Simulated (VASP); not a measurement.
# MnBr2 in VASP: electric field gradients with LDA

Aim: the electric field gradients of MnBr2 with LDA.

Everything below comes from runs of VASP 6.6.1. Logs are shortened: lines on timing, memory, paths and dates and some standing lists are left out, and cuts for length are marked.

## (1) The cell of the first run

The cell holds a slab with vacuum, 3 atoms: a = 3.672 Å, b = 3.672 Å, c = 18.095 Å, α = 90.00°, β = 90.00°, γ = 120.00°.

## (2) Electric field gradients, LDA, collinear spin, ferromagnetic start

Input file INCAR:

```
SYSTEM = MnBr2
PREC = Accurate ; ENCUT = 520
EDIFF = 1E-8 ; ISMEAR = -1
SIGMA = 0.02 ; LREAL = .FALSE.
LASPH = .TRUE. ; NELM = 150
ALGO = Normal ; ISIF = 2
LWAVE = .FALSE. ; LCHARG = .FALSE.
ISPIN = 2 ; MAGMOM = 0 0 4
LORBIT = 11 ; LMAXMIX = 4
GGA = CA ; LEFG = .TRUE.
NBANDS = 24
```

Input file KPOINTS:

```
regular mesh
0
G
  12 12 1
  0 0 0
```

Input file POSCAR:

```
MnBr2
1.0
    3.6715740977      0.0000000000      0.0000000000
   -1.8357870488      3.1796764405      0.0000000000
    0.0000000000      0.0000000000     18.0950000000
Br Mn
2 1
Direct
    0.3333333333      0.6666666667      0.5832472837
    0.6666666667      0.3333333333      0.4167527163
    0.0000000000      0.0000000000      0.5000000000
```

Potentials or basis: VASP PAW LDA potentials, release 64 (Br, Mn_pv).

Launch:

```
$ cat potpaw_LDA.64/Br/POTCAR potpaw_LDA.64/Mn_pv/POTCAR > POTCAR
$ mpirun -np 1 vasp_std > vasp.out
```

OUTCAR:

```text
SYSTEM = MnBr2
   PREC = Accurate
   ENCUT = 520
   EDIFF = 1E-8
   ISMEAR = -1
   LREAL = .FALSE.
   LASPH = .TRUE.
   NELM = 150
   ISIF = 2
   ISPIN = 2
   LORBIT = 11
   GGA = CA

 ion  position               nearest neighbor table
   1  0.333  0.667  0.583-   3 2.60   3 2.60   3 2.60
   2  0.667  0.333  0.417-   3 2.60   3 2.60   3 2.60
   3  0.000  0.000  0.500-   1 2.60   2 2.60   1 2.60   2 2.60   2 2.60   1 2.60

  LATTYP: Found a hexagonal cell.
 ALAT       =     3.6715740977
 C/A-ratio  =     4.9284038722

  Lattice vectors:

 A1 = (   3.6715740977,   0.0000000000,   0.0000000000)
 A2 = (  -1.8357870488,   3.1796764405,   0.0000000000)
 A3 = (   0.0000000000,   0.0000000000,  18.0950000000)

Analysis of symmetry for initial positions (statically):
=====================================================================
 Subroutine PRICEL returns:
 Original cell was already a primitive cell.

 Routine SETGRP: Setting up the symmetry group for a
 hexagonal supercell.

 Subroutine GETGRP returns: Found 12 space group operations
 (whereof 12 operations were pure point group operations)
 out of a pool of 24 trial point group operations.

The static configuration has the point symmetry D_3d.

Analysis of symmetry for dynamics (positions and initial velocities):
=====================================================================
 Subroutine PRICEL returns:
 Original cell was already a primitive cell.

 Routine SETGRP: Setting up the symmetry group for a
 hexagonal supercell.

 Subroutine GETGRP returns: Found 12 space group operations
 (whereof 12 operations were pure point group operations)
 out of a pool of 24 trial point group operations.

The dynamic configuration has the point symmetry D_3d.

Analysis of structural, dynamic, and magnetic symmetry:
=====================================================================
 Subroutine PRICEL returns:
 Original cell was already a primitive cell.

 Routine SETGRP: Setting up the symmetry group for a
 hexagonal supercell.

 Subroutine GETGRP returns: Found 12 space group operations
 (whereof 12 operations were pure point group operations)
 out of a pool of 24 trial point group operations.

The overall configuration has the point symmetry D_3d.

 Subroutine INISYM returns: Found 12 space group operations
 (whereof 12 operations are pure point group operations),
 and found     1 'primitive' translations

----------------------------------------------------------------------------------------

                                     Primitive cell

  volume of cell :     211.2486

  direct lattice vectors                    reciprocal lattice vectors
     3.671574098  0.000000000  0.000000000     0.272362745  0.157248704  0.000000000
    -1.835787049  3.179676441  0.000000000     0.000000000  0.314497408  0.000000000
     0.000000000  0.000000000 18.095000000     0.000000000  0.000000000  0.055263885

  length of vectors
     3.671574098  3.671574098 18.095000000     0.314497408  0.314497408  0.055263885

  position of ions in fractional coordinates (direct lattice)
     0.333333333  0.666666667  0.583247284
     0.666666667  0.333333333  0.416752716
     0.000000000  0.000000000  0.500000000

  ion indices of the primitive-cell ions
   primitive index   ion index
                 1           1
                 2           2
                 3           3

----------------------------------------------------------------------------------------

 KPOINTS: regular mesh

Automatic generation of k-mesh.
 Grid dimensions read from file:
 generate k-points for:   12   12    1

 Generating k-lattice:

[... 59 lines left out ...]
   IBRION =     -1    ionic relax: 0-MD 1-quasi-New 2-CG
   NFREE  =      0    steps in history (QN), initial steepest desc. (CG)
   ISIF   =      2    stress and relaxation
   ISYM   =      2    0-nonsym 1-usesym 2-fastsym
   POTIM  = 0.5000    time-step for ionic-motion
   TEBEG  =    0.0;   TEEND  =   0.0 temperature during run
   PSTRESS=    0.0 pullay stress
   NELECT =      27.0000    total number of electrons
   NUPDOWN=      -1.0000    fix difference up-down
   EMIN   =  10.00;   EMAX   =-10.00  energy-range for DOS
   EFERMI =   0.00;   METHOD = LEGACY
   ISMEAR =    -1;   SIGMA  =   0.02  broadening in eV -4-tet -1-fermi 0-gaus
   EFERMI_NEDOS =   21; number of points for ismear=-14 and -15
   IALGO  =     38    algorithm
   IMIX   =      4    mixing-type and parameters
     AMIX     =   0.40;   BMIX     =  1.00
     AMIX_MAG =   1.60;   BMIX_MAG =  1.00
  volume/ion in A,a.u.               =      70.42       475.19
  Fermi-wavevector in a.u.,A,eV,Ry     =   0.824641  1.558345  9.252403  0.680032
  Thomas-Fermi vector in A             =   1.936361
   LORBIT       =     11    0 simple, 1 ext, 2 COOP (PROOUT), +10 PAW based schemes
   GGA     = CA    functional components
   LHFCALC =     F    Hartree Fock is set to
   AEXX    =    0.0000 exact exchange contribution
   IVDW    =     0    specifies the selected vdW correction
   LEPSILON=     F    determine dielectric tensor
   LRPA    =     F    only Hartree local field effects (RPA)
 spin polarized calculation
  energy-cutoff  :      520.00
  volume of cell :      211.25
 maximum number of plane-waves:      5714
 NGX is ok and might be reduce to    28
   NGX = 13   NGY = 13   NGZ = 67

 number of electron      26.9999983 magnetization       5.0000052

 Free energy of the ion-electron system (eV)
  ---------------------------------------------------
  ext. energy  EPLUGINS =         0.00000000
  ---------------------------------------------------
  free energy    TOTEN  =       -15.72951989 eV

  energy without entropy =      -15.72951989  energy(sigma->0) =      -15.72951989

 E-fermi :  -2.2661     XC(G=0):  -3.7876

 val. band max:       -2.5602094864   @ k =   0.0000   0.0000   0.0000
 cond. band min:      -1.9622728559   @ k =   0.5000   0.0000   0.0000
 fundamental gap:      0.5979366305
 Fermi energy:        -2.2661050245

 spin component 1

 k-point     1 :       0.0000    0.0000    0.0000
  band No.  band energies     occupation
      1     -52.0954      1.00000
      2     -52.0954      1.00000
      3     -52.0826      1.00000
      4     -18.5491      1.00000
      5     -17.9252      1.00000
      6      -8.1665      1.00000
[... 502 lines left out ...]
     23       6.1078      0.00000
     24       6.5820      0.00000
 Fermi energy:        -2.2661050245

 spin component 2

 k-point     1 :       0.0000    0.0000    0.0000
  band No.  band energies     occupation
      1     -47.8443      1.00000
      2     -47.8443      1.00000
      3     -47.8273      1.00000
      4     -18.3409      1.00000
      5     -17.7506      1.00000
      6      -7.6588      1.00000
[... 502 lines left out ...]
     23       6.3569      0.00000
     24       7.2440      0.00000

------------------------ aborting loop because EDIFF is reached ----------------------------------------

  FORCE on cell =-STRESS in cart. coord.  units (eV):
  Direction    XX          YY          ZZ          XY          YZ          ZX
  --------------------------------------------------------------------------------------
  -------------------------------------------------------------------------------------
  Total        0.7213058      0.7213058      0.2319861      0.0000000      0.0000000      0.0000000
  in kB        5.4706152      5.4706152      1.7594572      0.0000000      0.0000000      0.0000000
  external PRESSURE =       4.2335625 kB  Pullay stress =       0.0000000 kB

 VOLUME and BASIS-vectors are now :
 -----------------------------------------------------------------------------
  energy-cutoff  :      520.00
  volume of cell :      211.25
      direct lattice vectors                 reciprocal lattice vectors
     3.671574098  0.000000000  0.000000000     0.272362745  0.157248704  0.000000000
    -1.835787049  3.179676441  0.000000000     0.000000000  0.314497408  0.000000000
     0.000000000  0.000000000 18.095000000     0.000000000  0.000000000  0.055263885

 POSITION                                       TOTAL-FORCE (eV/Angst)
 -----------------------------------------------------------------------------------
     -0.00000      2.11978     10.55386        -0.000000      0.000000      0.079352
      1.83579      1.05989      7.54114         0.000000      0.000000     -0.079352
      0.00000      0.00000      9.04750        -0.000000      0.000000      0.000000
 -----------------------------------------------------------------------------------
    total drift:                               -0.000000     -0.000000      0.000000

  FREE ENERGIE OF THE ION-ELECTRON SYSTEM (eV)
  ---------------------------------------------------
  free  energy   TOTEN  =       -15.7295198908 eV

  energy  without entropy=      -15.7295198857  energy(sigma->0) =      -15.72951989

 Electric field gradients (V/A^2)
---------------------------------------------------------------------
 ion       V_xx      V_yy      V_zz      V_xy      V_xz      V_yz
---------------------------------------------------------------------
   1       6.783     6.783   -13.567     0.000     0.000    -0.000
   2       6.783     6.783   -13.567     0.000     0.000    -0.000
   3       1.489     1.483    -2.972    -0.006     0.000    -0.000
---------------------------------------------------------------------

 Electric field gradients after diagonalization (V/A^2)
 (convention: |V_zz| > |V_xx| > |V_yy|)
----------------------------------------------------------------------
 ion       V_xx      V_yy      V_zz     asymmetry (V_yy - V_xx)/ V_zz
----------------------------------------------------------------------
   1       6.783     6.783   -13.567       0.000
   2       6.783     6.783   -13.567       0.000
   3       1.493     1.479    -2.972       0.005
----------------------------------------------------------------------

           NMR quadrupolar parameters

 Cq : quadrupolar parameter    Cq=e*Q*V_zz/h
 eta: asymmetry parameters     (V_yy - V_xx)/ V_zz
 Q  : nuclear electric quadrupole moment in mb (millibarn)
----------------------------------------------------------------------
 ion       Cq(MHz)       eta       Q (mb)
----------------------------------------------------------------------
   1      -0.033       0.000       1.000
   2      -0.033       0.000       1.000
   3      -0.007       0.005       1.000
----------------------------------------------------------------------

 total charge

# of ion       s       p       d       tot
------------------------------------------
    1        1.615   3.248   0.026   4.889
    2        1.615   3.248   0.026   4.889
    3        0.227   6.186   4.977  11.390
--------------------------------------------------
tot          3.456  12.682   5.030  21.168

 magnetization (x)

# of ion       s       p       d       tot
------------------------------------------
    1        0.009   0.120   0.010   0.140
    2        0.009   0.120   0.010   0.140
    3        0.028   0.023   4.265   4.316
--------------------------------------------------
tot          0.045   0.264   4.286   4.595
```

Wall time 4.3 min (1 thread of Intel Xeon Platinum 8259CL at 2.50GHz (Skylake/Cascade Lake), shared host); peak memory 0.35 GiB.

What came out:

```yaml
Free_energy: -15.7295 eV
Largest_force: 0.079 eV/Å
Band_gap_on_the_k_mesh: 0.60 eV (least direct gap 0.76 eV)
Net_moment: 5.00 μB per cell
Site_moments: Br +0.14; Mn +4.32 μB
Largest_electric_field_gradient_by_atom: Br -13.6; Mn -3.0 V/Å²
Valence_electrons_inside_the_program's_atomic_spheres: Br 4.89; Mn 11.39
```

Forces on the atoms (eV/Å):
```
Br   0.000  0.000  0.079
Br   0.000  0.000 -0.079
Mn   0.000  0.000  0.000
```

Electric field gradients, principal values (V/Å²):
```
atom  least  middle  greatest (by size)
1 Br  6.783   6.783             -13.567
2 Br  6.783   6.783             -13.567
3 Mn  1.479   1.493              -2.972
```

Caveat: there is no dipole correction, which matters where the two faces differ; without QUAD_EFG the Cq values of the log hold for a quadrupole moment of 1 mb, not for the nuclei.
